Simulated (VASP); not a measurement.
# La3SnC (Pm-3m) in VASP: further runs

La3SnC is run at these levels: PBEsol; tasks: single point.

Program: VASP 6.6.1. These are calculated values, not measurements. Logs are shortened: lines on timing, memory, paths and dates and some standing lists are left out, and cuts for length are marked.

### 1 The cell of the first run

The structure is cubic, space group Pm-3m (No. 221). Conventional cell: a = 5.132 Å, b = 5.132 Å, c = 5.132 Å, α = 90.00°, β = 90.00°, γ = 90.00°. La (site symmetry 4/mmm) has 2 C at 2.57 Å within 3.4 Å. Sn (site symmetry m-3m) has 12 La at 3.63 Å and 8 C at 4.44 Å within 4.8 Å. C (site symmetry m-3m) has 6 La at 2.57 Å within 3.4 Å.

### 2 Single point, PBEsol

The input, INCAR:

```
SYSTEM = La3SnC
PREC = Accurate
ENCUT = 520
EDIFF = 1E-7
ISMEAR = -1
SIGMA = 0.1
LREAL = .False.
LASPH = .True.
NELM = 60
ALGO = Normal
ISIF = 2
LWAVE = .False.
LCHARG = .False.
GGA = PS
NBANDS = 34
```

The input, KPOINTS:

```
regular mesh
0
Gamma
  5 5 5
  0 0 0
```

The input, POSCAR:

```
La3SnC
1.0
    5.1318032427      0.0000000000      0.0000000000
    0.0000000000      5.1318032427      0.0000000000
    0.0000000000      0.0000000000      5.1318032427
La Sn C
3 1 1
Direct
    0.5000000000      0.0000000000      0.0000000000
    0.0000000000      0.5000000000      0.0000000000
    0.0000000000      0.0000000000      0.5000000000
    0.5000000000      0.5000000000      0.5000000000
    0.0000000000      0.0000000000      0.0000000000
```

Potentials or basis: VASP PAW PBE potentials, release 64 (La, Sn_d, C).

Command:

```console
> cat potpaw_PBE.64/La/POTCAR potpaw_PBE.64/Sn_d/POTCAR potpaw_PBE.64/C/POTCAR > POTCAR
> mpirun -np 1 vasp_std > vasp.out
```

OUTCAR:

```text
SYSTEM = La3SnC
   PREC = Accurate
   ENCUT = 520
   EDIFF = 1E-7
   ISMEAR = -1
   LREAL = .False.
   LASPH = .True.
   NELM = 60
   ISIF = 2
   GGA = PS

 ion  position               nearest neighbor table
   1  0.500  0.000  0.000-   5 2.57   5 2.57   4 3.63   2 3.63   3 3.63   4 3.63   2 3.63   4 3.63
                             4 3.63   2 3.63   3 3.63   3 3.63   3 3.63   2 3.63
   2  0.000  0.500  0.000-   5 2.57   5 2.57   4 3.63   1 3.63   3 3.63   4 3.63   1 3.63   3 3.63
                             3 3.63   3 3.63   1 3.63   4 3.63   4 3.63   1 3.63
   3  0.000  0.000  0.500-   5 2.57   5 2.57   4 3.63   1 3.63   1 3.63   2 3.63   2 3.63   2 3.63
                             4 3.63   2 3.63   1 3.63   4 3.63   1 3.63   4 3.63
   4  0.500  0.500  0.500-   1 3.63   2 3.63   3 3.63   1 3.63   2 3.63   1 3.63   3 3.63   1 3.63
                             2 3.63   3 3.63   2 3.63   3 3.63
   5  0.000  0.000  0.000-   1 2.57   2 2.57   3 2.57   3 2.57   2 2.57   1 2.57

  LATTYP: Found a simple cubic cell.
 ALAT       =     5.1318032427

  Lattice vectors:

 A1 = (   5.1318032427,   0.0000000000,   0.0000000000)
 A2 = (   0.0000000000,   5.1318032427,   0.0000000000)
 A3 = (   0.0000000000,   0.0000000000,   5.1318032427)

Analysis of symmetry for initial positions (statically):
=====================================================================
 Subroutine PRICEL returns:
 Original cell was already a primitive cell.

 Routine SETGRP: Setting up the symmetry group for a
 simple cubic supercell.

 Subroutine GETGRP returns: Found 48 space group operations
 (whereof 48 operations were pure point group operations)
 out of a pool of 48 trial point group operations.

The static configuration has the point symmetry O_h .

Analysis of symmetry for dynamics (positions and initial velocities):
=====================================================================
 Subroutine PRICEL returns:
 Original cell was already a primitive cell.

 Routine SETGRP: Setting up the symmetry group for a
 simple cubic supercell.

 Subroutine GETGRP returns: Found 48 space group operations
 (whereof 48 operations were pure point group operations)
 out of a pool of 48 trial point group operations.

The dynamic configuration has the point symmetry O_h .

 Subroutine INISYM returns: Found 48 space group operations
 (whereof 48 operations are pure point group operations),
 and found     1 'primitive' translations

----------------------------------------------------------------------------------------

                                     Primitive cell

  volume of cell :     135.1481

  direct lattice vectors                    reciprocal lattice vectors
     5.131803243  0.000000000  0.000000000     0.194863278  0.000000000  0.000000000
     0.000000000  5.131803243  0.000000000     0.000000000  0.194863278  0.000000000
     0.000000000  0.000000000  5.131803243     0.000000000  0.000000000  0.194863278

  length of vectors
     5.131803243  5.131803243  5.131803243     0.194863278  0.194863278  0.194863278

  position of ions in fractional coordinates (direct lattice)
     0.500000000  0.000000000  0.000000000
     0.000000000  0.500000000  0.000000000
     0.000000000  0.000000000  0.500000000
     0.500000000  0.500000000  0.500000000
     0.000000000  0.000000000  0.000000000

  ion indices of the primitive-cell ions
   primitive index   ion index
                 1           1
                 2           2
                 3           3
                 4           4
                 5           5

----------------------------------------------------------------------------------------

 KPOINTS: regular mesh

Automatic generation of k-mesh.
 Grid dimensions read from file:
 generate k-points for:    5    5    5

 Generating k-lattice:

  Cartesian coordinates                     Fractional coordinates (reciprocal lattice)
     0.038972656  0.000000000  0.000000000     0.200000000  0.000000000  0.000000000
     0.000000000  0.038972656  0.000000000     0.000000000  0.200000000  0.000000000
     0.000000000  0.000000000  0.038972656     0.000000000  0.000000000  0.200000000

  Length of vectors
     0.038972656  0.038972656  0.038972656

  Shift w.r.t. Gamma in fractional coordinates (k-lattice)
     0.000000000  0.000000000  0.000000000

 Subroutine IBZKPT returns following result:
 ===========================================

 Found     10 irreducible k-points:

 Following reciprocal coordinates:
            Coordinates               Weight
  0.000000  0.000000  0.000000      1.000000
  0.200000  0.000000  0.000000      6.000000
  0.400000  0.000000  0.000000      6.000000
  0.200000  0.200000  0.000000     12.000000
  0.400000  0.200000  0.000000     24.000000
  0.400000  0.400000  0.000000     12.000000
  0.200000  0.200000  0.200000      8.000000
  0.400000  0.200000  0.200000     24.000000
  0.400000  0.400000  0.200000     24.000000
  0.400000  0.400000  0.400000      8.000000
   k-points           NKPTS =     10   k-points in BZ     NKDIM =     10   number of bands    NBANDS=     34
   number of dos      NEDOS =    301   number of ions     NIONS =      5
   total plane-waves  NPLWV =  64000
   dimension x,y,z NGX =    40 NGY =   40 NGZ =   40
   dimension x,y,z NGXF=    80 NGYF=   80 NGZF=   80
   ions per type =               3   1   1
   NGX,Y,Z   is equivalent  to a cutoff of  12.96, 12.96, 12.96 a.u.
   NGXF,Y,Z  is equivalent  to a cutoff of  25.92, 25.92, 25.92 a.u.
 SYSTEM =  La3SnC
   PREC   = accura    normal or accurate (medium, high low for compatibility)
   ISTART =      0    job   : 0-new  1-cont  2-samecut
   ICHARG =      2    charge: 1-file 2-atom 10-const
   ISPIN  =      1    spin polarized calculation?
   LNONCOLLINEAR =      F non collinear calculations
   LSORBIT =      F    spin-orbit coupling
   LASPH  =      T    aspherical Exc in radial PAW
   ENCUT  =  520.0 eV  38.22 Ry    6.18 a.u.   9.54  9.54  9.54*2*pi/ulx,y,z
   NELM   =     60;   NELMIN=  2; NELMDL= -5     # of ELM steps
   EDIFF  = 0.1E-06   stopping-criterion for ELM
   LREAL  =      F    real-space projection
   EDIFFG = 0.1E-05   stopping-criterion for IOM
   NSW    =      0    number of steps for IOM
   IBRION =     -1    ionic relax: 0-MD 1-quasi-New 2-CG
   NFREE  =      0    steps in history (QN), initial steepest desc. (CG)
   ISIF   =      2    stress and relaxation
   ISYM   =      2    0-nonsym 1-usesym 2-fastsym
   POTIM  = 0.5000    time-step for ionic-motion
   TEBEG  =    0.0;   TEEND  =   0.0 temperature during run
   PSTRESS=    0.0 pullay stress
   NELECT =      51.0000    total number of electrons
   NUPDOWN=      -1.0000    fix difference up-down
   EMIN   =  10.00;   EMAX   =-10.00  energy-range for DOS
   EFERMI =   0.00;   METHOD = LEGACY
   ISMEAR =    -1;   SIGMA  =   0.10  broadening in eV -4-tet -1-fermi 0-gaus
   EFERMI_NEDOS =   21; number of points for ismear=-14 and -15
   IALGO  =     38    algorithm
   IMIX   =      4    mixing-type and parameters
     AMIX     =   0.40;   BMIX     =  1.00
     AMIX_MAG =   1.60;   BMIX_MAG =  1.00
  volume/ion in A,a.u.               =      27.03       182.40
  Fermi-wavevector in a.u.,A,eV,Ry     =   1.183028  2.235598 19.042094  1.399554
  Thomas-Fermi vector in A             =   2.319270
   LORBIT       =      0    0 simple, 1 ext, 2 COOP (PROOUT), +10 PAW based schemes
   GGA     = PS    functional components
   LHFCALC =     F    Hartree Fock is set to
   AEXX    =    0.0000 exact exchange contribution
   IVDW    =     0    specifies the selected vdW correction
   LEPSILON=     F    determine dielectric tensor
   LRPA    =     F    only Hartree local field effects (RPA)
 non-spin polarized calculation
  energy-cutoff  :      520.00
  volume of cell :      135.15
 maximum number of plane-waves:      3743
 NGX is ok and might be reduce to    40
   NGX = 19   NGY = 19   NGZ = 19

 number of electron      51.0000002 magnetization

 Free energy of the ion-electron system (eV)
  ---------------------------------------------------
  ext. energy  EPLUGINS =         0.00000000
  ---------------------------------------------------
  free energy    TOTEN  =       -32.44051675 eV

  energy without entropy =      -32.35562940  energy(sigma->0) =      -32.39807307

 E-fermi :   8.2677     XC(G=0): -10.2295

 val. band max:        8.2466144121   @ k =   0.0000   0.0000   0.0000
 cond. band min:       8.2792142650   @ k =   0.0000   0.0000   0.0000
 fundamental gap:      0.0325998529
 Fermi energy:         8.2677202475

 k-point     1 :       0.0000    0.0000    0.0000
  band No.  band energies     occupation
      1     -24.2390      2.00000
      2     -23.9340      2.00000
      3     -23.9340      2.00000
      4     -12.2998      2.00000
      5     -12.2998      2.00000
      6     -12.2998      2.00000
[... 26 lines left out ...]
     33      10.6365      0.00000
     34      10.6369      0.00000

 k-point     2 :       0.2000    0.0000    0.0000
  band No.  band energies     occupation
      1     -24.2139      2.00000
      2     -23.9599      2.00000
      3     -23.9335      2.00000
      4     -12.3012      2.00000
      5     -12.3012      2.00000
      6     -12.2997      2.00000
[... 26 lines left out ...]
     33      10.6125      0.00000
     34      10.6211      0.00000

 k-point     3 :       0.4000    0.0000    0.0000
  band No.  band energies     occupation
      1     -24.1553      2.00000
      2     -24.0197      2.00000
      3     -23.9328      2.00000
      4     -12.3035      2.00000
      5     -12.3035      2.00000
      6     -12.2997      2.00000
[... 26 lines left out ...]
     33      10.3909      0.00000
     34      10.4051      0.00000
[... 186 lines left out ...]
 k-point     9 :       0.4000    0.4000    0.2000
  band No.  band energies     occupation
      1     -24.0763      2.00000
      2     -24.0246      2.00000
      3     -24.0029      2.00000
      4     -12.3020      2.00000
      5     -12.3020      2.00000
      6     -12.3001      2.00000
[... 26 lines left out ...]
     33      10.4434      0.00000
     34      10.5185      0.00000

 k-point    10 :       0.4000    0.4000    0.4000
  band No.  band energies     occupation
      1     -24.0532      2.00000
      2     -24.0237      2.00000
      3     -24.0237      2.00000
      4     -12.3000      2.00000
      5     -12.2999      2.00000
      6     -12.2999      2.00000
[... 26 lines left out ...]
     33      10.4344      0.00000
     34      10.5324      0.00000

------------------------ aborting loop because EDIFF is reached ----------------------------------------

  FORCE on cell =-STRESS in cart. coord.  units (eV):
  Direction    XX          YY          ZZ          XY          YZ          ZX
  --------------------------------------------------------------------------------------
  -------------------------------------------------------------------------------------
  Total        0.4168250      0.4168250      0.4168250      0.0000000      0.0000000     -0.0000000
  in kB        4.9414498      4.9414498      4.9414498      0.0000000      0.0000000     -0.0000000
  external PRESSURE =       4.9414498 kB  Pullay stress =       0.0000000 kB

 VOLUME and BASIS-vectors are now :
 -----------------------------------------------------------------------------
  energy-cutoff  :      520.00
  volume of cell :      135.15
      direct lattice vectors                 reciprocal lattice vectors
     5.131803243  0.000000000  0.000000000     0.194863278  0.000000000  0.000000000
     0.000000000  5.131803243  0.000000000     0.000000000  0.194863278  0.000000000
     0.000000000  0.000000000  5.131803243     0.000000000  0.000000000  0.194863278

 POSITION                                       TOTAL-FORCE (eV/Angst)
 -----------------------------------------------------------------------------------
      2.56590      0.00000      0.00000         0.000000      0.000000      0.000000
      0.00000      2.56590      0.00000         0.000000      0.000000      0.000000
      0.00000      0.00000      2.56590         0.000000      0.000000      0.000000
      2.56590      2.56590      2.56590         0.000000      0.000000      0.000000
      0.00000      0.00000      0.00000         0.000000      0.000000      0.000000
 -----------------------------------------------------------------------------------
    total drift:                               -0.000000      0.000000     -0.000000

  FREE ENERGIE OF THE ION-ELECTRON SYSTEM (eV)
  ---------------------------------------------------
  free  energy   TOTEN  =       -32.4405167474 eV

  energy  without entropy=      -32.3556293959  energy(sigma->0) =      -32.39807307
```

Run time: 3.2 min. Hardware: 1 thread of Intel Xeon 8259CL, shared host; peak memory 0.27 GiB.

What came out:

| Property | Result |
| --- | --- |
| Free energy | -32.4405 eV |
| Pressure | 0.5 GPa |
| Band gap on the k mesh | zero (an odd number of electrons rules out a gap without spin polarisation) |

Caveat: the PAW data sets were made with another functional, which shifts forces and pressure a little; spin-orbit coupling is left out, which moves the levels of the heavy elements.

### 3 Single point, PBEsol

This run uses another cell than the first one, of 27.74 Å³/atom.

The input, INCAR:

```
SYSTEM = La3SnC
PREC = Accurate ; ENCUT = 520
EDIFF = 1E-6 ; ISMEAR = -1
SIGMA = 0.1 ; LREAL = .FALSE.
LASPH = .TRUE. ; NELM = 100
ALGO = Normal ; ISIF = 2
LWAVE = .FALSE. ; LCHARG = .FALSE.
GGA = PS ; NBANDS = 34
```

The input, KPOINTS:

```
regular mesh
0
G
  5 5 5
  0 0 0
```

Edit POSCAR of step 2 so:

```diff
@@ -2,5 +2,5 @@
 1.0
-    5.1318032427      0.0000000000      0.0000000000
-    0.0000000000      5.1318032427      0.0000000000
-    0.0000000000      0.0000000000      5.1318032427
+    5.1764298587      0.0000000000      0.0000000000
+    0.0000000000      5.1764298587      0.0000000000
+    0.0000000000      0.0000000000      5.1764298587
 La Sn C
```

Potentials or basis: VASP PAW PBE potentials, release 64 (La, Sn_d, C).

Command:

```console
> cat potpaw_PBE.64/La/POTCAR potpaw_PBE.64/Sn_d/POTCAR potpaw_PBE.64/C/POTCAR > POTCAR
> mpirun -np 1 vasp_std > vasp.out
```

It took 3 min on 1 thread of Intel Xeon 8259CL, shared host; peak memory 0.28 GiB.

It converged, with:

* Free energy: -32.4331 eV
* Pressure: -1.2 GPa
* Band gap on the k mesh: zero (an odd number of electrons rules out a gap without spin polarisation)

Levels at points of the mesh, in eV from the Fermi level:
| k point | band 23 | band 24 | band 25 | band 26 | band 27 | band 28 |
| --- | --- | --- | --- | --- | --- | --- |
| (0.00, 0.00, 0.00) | -0.77 | -0.77 | -0.07 | -0.07 | -0.07 | 0.01 |

Caveat: the PAW data sets were made with another functional, which shifts forces and pressure a little; spin-orbit coupling is left out, which moves the levels of the heavy elements.

(Continued in part 2 of 2.)
